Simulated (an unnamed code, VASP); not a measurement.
# Si54SeN71 (Se_N) in two plane-wave programs, part 2 of 2

Wanted: the spread between two codes on one cell, functional and k mesh. The cell is taken from a series of runs on this material, whose earlier steps may have relaxed, scaled, displaced or heated it; both programs get it as it stands.

VASP 6.6.1 and the unnamed code.

So far: The structure; VASP: single point, PBEsol, pair 1; the unnamed code: single point, PBEsol, pair 1; Comparison.

## (5) VASP: single point, PBEsol, pair 2

Level of this step: PBEsol; plane waves and PAW (Si, N, Se) (VASP).

With cell and atoms fixed, the geometry can't cause a difference; cores, projectors, grids and the points listed under the comparison can.

INCAR

```
SYSTEM = Si54SeN71
PREC = Accurate
ENCUT = 520
EDIFF = 1E-06
NELM = 120
ISMEAR = -1
SIGMA = 0.01
LREAL = Auto
ALGO = Normal
GGA = PS
NELECT = 578
NBANDS = 384
LORBIT = 11
LWAVE = .FALSE.
LCHARG = .FALSE.
ISIF = 2
ISYM = 0
LASPH = .TRUE.
GGA_COMPAT = .FALSE.
EFERMI = MIDGAP
KPAR = 4
```

POSCAR

```
Si54SeN71
1.0
   11.4366858822      6.6029736727      0.0000000000
  -11.4366858822      6.6029736727      0.0000000000
    0.0000000000      0.0000000000      8.7307673276
Si N Se
54 71 1
Direct
    0.0203966804      0.8087449753      0.2500293121
    0.3527216238      0.4714619202      0.2504689357
[... 9 atom lines left out ...]
    0.8606703487      0.5525294124      0.2455401659
[... 1 atom line left out ...]
    0.4409799904      0.3057110773      0.2520299279
[... 2 atom lines left out ...]
    0.6607817521      0.5332381888      0.1072751428
[... 2 atom lines left out ...]
    0.3517886643      0.4728899441      0.5830851660
    0.6850365355      0.1416693970      0.5835823486
[... 1 atom line left out ...]
    0.5466573552      0.6859303279      0.4169034049
    0.8793641339      0.3565230329      0.4158179643
[... 1 atom line left out ...]
    0.4692039707      0.1148995585      0.4166482664
    0.8090449218      0.7928456223      0.4174647134
    0.1827477522      0.2079070531      0.5839660645
[... 1 atom line left out ...]
    0.8666580563      0.5508805817      0.5872867748
[... 1 atom line left out ...]
    0.4181814843      0.2805681868      0.5865788866
[... 2 atom lines left out ...]
    0.6759240137      0.5518564044      0.3551967669
[... 2 atom lines left out ...]
    0.3535320746      0.4733185650      0.9175993544
[... 2 atom lines left out ...]
    0.5468923750      0.6862420030      0.7502433508
[... 2 atom lines left out ...]
    0.4709029695      0.1175955379      0.7534661379
    0.8093505733      0.7906032159      0.7507069163
[... 2 atom lines left out ...]
    0.8715443450      0.5492795770      0.9126357150
[... 1 atom line left out ...]
    0.4568068595      0.3173488411      0.9218740773
[... 2 atom lines left out ...]
    0.6596846578      0.5358981279      0.7767228437
[... 2 atom lines left out ...]
    0.3227589263      0.3280844106      0.2522345995
[... 3 atom lines left out ...]
    0.6674156011      0.6708296351      0.0728618383
[... 14 atom lines left out ...]
    0.7961518440      0.5427530949      0.0700309155
[... 1 atom line left out ...]
    0.5574071500      0.4418969985      0.2481706860
[... 1 atom line left out ...]
    0.0061366788      0.6707563201      0.5865682088
    0.3208721250      0.3287819123      0.5846165002
[... 3 atom lines left out ...]
    0.6696293903      0.6742032878      0.4208036354
    0.2128586454      0.4569401001      0.5828356982
    0.5450813728      0.1243106998      0.5845849964
    0.8837115554      0.7959974353      0.5838906327
[... 1 atom line left out ...]
    0.4233659124      0.5458132779      0.4175511295
    0.7563159016      0.2160247896      0.4173192080
[... 1 atom line left out ...]
    0.4320422965      0.2232353352      0.4138660073
[... 1 atom line left out ...]
    0.2137229827      0.0931922851      0.5843443011
    0.5423183374      0.7567393055      0.5839768737
    0.8794763081      0.4256601959      0.5853699621
[... 2 atom lines left out ...]
    0.8030450296      0.5551741649      0.4209812680
[... 3 atom lines left out ...]
    0.3332684331      0.3335748325      0.9179806881
[... 3 atom lines left out ...]
    0.6692886764      0.6700236757      0.7526067044
[... 4 atom lines left out ...]
    0.4248489077      0.5452644960      0.7493626734
[... 2 atom lines left out ...]
    0.4399184155      0.2304347285      0.7602641201
[... 6 atom lines left out ...]
    0.8002737439      0.5579567268      0.7548571677
[... 1 atom line left out ...]
    0.5824402362      0.4541869469      0.9307415919
[... 1 atom line left out ...]
    0.5978257296      0.4261559561      0.5711183213
```

KPOINTS

```
Points of the shifted mesh
8
Reciprocal
 0.2500000000  0.2500000000  0.2500000000 1
 0.2500000000  0.2500000000  0.7500000000 1
 0.2500000000  0.7500000000  0.2500000000 1
 0.2500000000  0.7500000000  0.7500000000 1
 0.7500000000  0.2500000000  0.2500000000 1
 0.7500000000  0.2500000000  0.7500000000 1
 0.7500000000  0.7500000000  0.2500000000 1
 0.7500000000  0.7500000000  0.7500000000 1
```

Potentials, in the order of the species: Si, N and Se (PBE family, release 64).

On the command line:

```bash
mpirun -np 16 vasp_std
```

Numbers of over 12 decimals in the logs are rounded to 6 here.

What it wrote:

```text
[banner, memory and clock lines left out]
running   16 mpi-ranks, on    1 nodes
[...]
[... a notice as in an earlier step ...]

 [... a notice as in an earlier step ...]

 LDA part: xc-table for (Slater+PW92), standard interpolation
 POSCAR, INCAR and KPOINTS ok, starting setup
[...]
entering main loop
       N       E                     dE             d eps       ncg     rms          rms(c)
DAV:   1     0.273571547379E+04    0.27357E+04   -0.28559E+05  6176   0.140E+03
DAV:   2    -0.932844080268E+03   -0.36686E+04   -0.35174E+04  7504   0.300E+02
DAV:   3    -0.119945116641E+04   -0.26661E+03   -0.26436E+03  7440   0.827E+01
DAV:   4    -0.120550770253E+04   -0.60565E+01   -0.60286E+01  7744   0.127E+01
DAV:   5    -0.120566334721E+04   -0.15564E+00   -0.15536E+00  7512   0.198E+00BRMIX: very serious problems
 the old and the new charge density differ
 old charge density:   577.00000 new  578.00000
BRMIX: very serious problems
 the old and the new charge density differ
 old charge density:   577.00000 new  578.00000
BRMIX: very serious problems
 the old and the new charge density differ
 old charge density:   577.00000 new  578.00000
BRMIX: very serious problems
 the old and the new charge density differ
 old charge density:   577.00000 new  578.00000
    0.872E+01
DAV:   6    -0.106525404367E+04    0.14041E+03   -0.51856E+02  7120   0.313E+01    0.401E+01
DAV:   7    -0.106310058949E+04    0.21535E+01   -0.28149E+01  7712   0.766E+00    0.185E+01
DAV:   8    -0.106210809013E+04    0.99250E+00   -0.21942E+00  7224   0.250E+00    0.647E+00
DAV:   9    -0.106195648657E+04    0.15160E+00   -0.38748E-01  7560   0.118E+00    0.939E-01
[...]
DAV:  16    -0.106197545352E+04   -0.25569E-04   -0.19779E-05  6912   0.708E-03    0.566E-03
DAV:  17    -0.106197545827E+04   -0.47475E-05   -0.50645E-06  6464   0.362E-03    0.388E-03
DAV:  18    -0.106197545923E+04   -0.96076E-06   -0.14748E-06  4816   0.201E-03
   1 F= -.10619755E+04 E0= -.10619755E+04  d E =0.000000E+00
```

From OUTCAR (step 5):

```text
  FREE ENERGIE OF THE ION-ELECTRON SYSTEM (eV)
  ---------------------------------------------------
  free  energy   TOTEN  =     -1061.9754592331 eV

  energy  without entropy=    -1061.9754592331  energy(sigma->0) =    -1061.97545923
```

The run ends at a pressure of 4.84 GPa, with forces up to 0.036 eV/Å.

## (6) the unnamed code: single point, PBEsol, pair 2

The same cell, functional, mesh and smearing now go to the unnamed code.

The cell is taken from a series of runs on this material, whose earlier steps may have relaxed, scaled, displaced or heated it; both programs get it as it stands.

input.yaml

```yaml
crystal:
  checkpoint: "../qm1.relax.run"
  host: checkpoint
total_charge: -1
basis:
  ecutwfc: 420
  xc_grid: 2
hamiltonian:
  xc: pbesol
  pseudopotentials: { kind: paw, paw: { folder: soft_1 }, xc_functional: pbe }
kpoints:
  mp_grid: { grid: [2, 2, 2], shift: [0.5, 0.5, 0.5] }
scf:
  occupations: { method: fermi_dirac, width: 0.01 }
  max_iter: 80
output:
  forces: true
  eigenvalues: true
  charged_corrections:
    epsilon: [4.29, 4.29, 4.37]
    static_epsilon: [8.29, 8.29, 8.25]
    defect_position: [0.576408, 0.453208, 0.583333]
  eigenstates: { localisation: true }
  populations: true
  band_densities: [{ bands: [v1, v1] }, { bands: [c1, c1] }]
  write_density: true
  write_potential: true
  volumetric_format: npy
checkpoint:
  read: "../qm1.relax.run"
  write: "../qm1.point.run"
  compress: false
  write_wavefunctions: false
  write_every: 100000
```

On the command line:

```bash
dft run input.yaml --threads 4 --pin off --max-ram 15073MiB --backend cpu --events-out ev --progress --plain --runs-dir out
```

What it wrote:

```text
[...]
Crystal: 126 atoms, lattice volume = 1318.628 Å³
Basis set: ecut = 420 eV, 25805 PW (Γ), exchange–correlation on 180×180×120 points (8 copies of the dense FFT grid, shifted against one another)
Bands: 420, of which v1, the nominal top of the filled ones, is band 294 counted from 1 (293 counted from 0)
Symmetry: 1 space group operations
[...]
k-points: 4 of 8 (time reversal used)
[...]
6     Si      2.6483
     7     Si      2.6470
[...]
122      N      5.9107
   123      N      5.9103
   124      N      5.8986
   125      N      5.9105
  spilling = 0.014135 (of n_electrons = 588.000000)
--- Band densities, each state counted as filled ---
  window                                       electrons  max residual (eV)  cut levels
  bands: [v1, v1]                               2.000000             2.8e-9           0
  bands: [c1, c1]                               2.000000             1.3e-4           0
[key lines of the parts left out:]
SCF converged after 4 iterations
Free energy (F): -65991.828735 eV
Fermi energy:    11.785989 eV
```

It took 4 min on 4 threads of Arm Neoverse V1, shared host; peak memory 9 GiB.

## (7) Differences

The two programs side by side:

```
              quantity  unnamed  VASP  difference
gap on the k mesh (eV)   1.896  1.876      +0.020
```

The largest component of a force difference here is 39 meV/Å. A gap on the mesh is an upper bound, since the band edges may lie between its points. The cell carries a charge of -1 e against a uniform background, so its pressure also hangs on how the neutralising background is counted, and in a defect's cell a gap may be the spacing between its levels.

## (8) Results

```
difference in gap on the k mesh (single point, PBEsol, pair 1) : 0.0064 eV
difference in gap on the k mesh (single point, PBEsol, pair 2) : 0.020 eV
```

The difference in gap on the k mesh is 0.020 eV (single point, PBEsol, pair 2), within the 0.08 eV picked in this series as the mark of a large difference. The data sets hold unlike numbers of valence electrons (586 in the unnamed code and 576 in VASP and 588 in the unnamed code and 578 in VASP), so part of the differences may come from the potentials. Such differences can come from data sets, numerical settings and the points named under the comparisons, not from the functional's error against experiment.

[Lines on the potential files, build, host, timing and source positions are cut from VASP's logs without a mark.]

[Logs are printed without paths, hosts, clocks, repeated set-up lines and the standing remarks that a program may print on its own settings, such as how far it seeks lower states.]

[Hosts, paths, dates, database ids (printed as entryN), source tags and the programs' standing remarks are cut or masked in the printed files.]

[VASP runs that did not converge can be left out without a line of their own.]
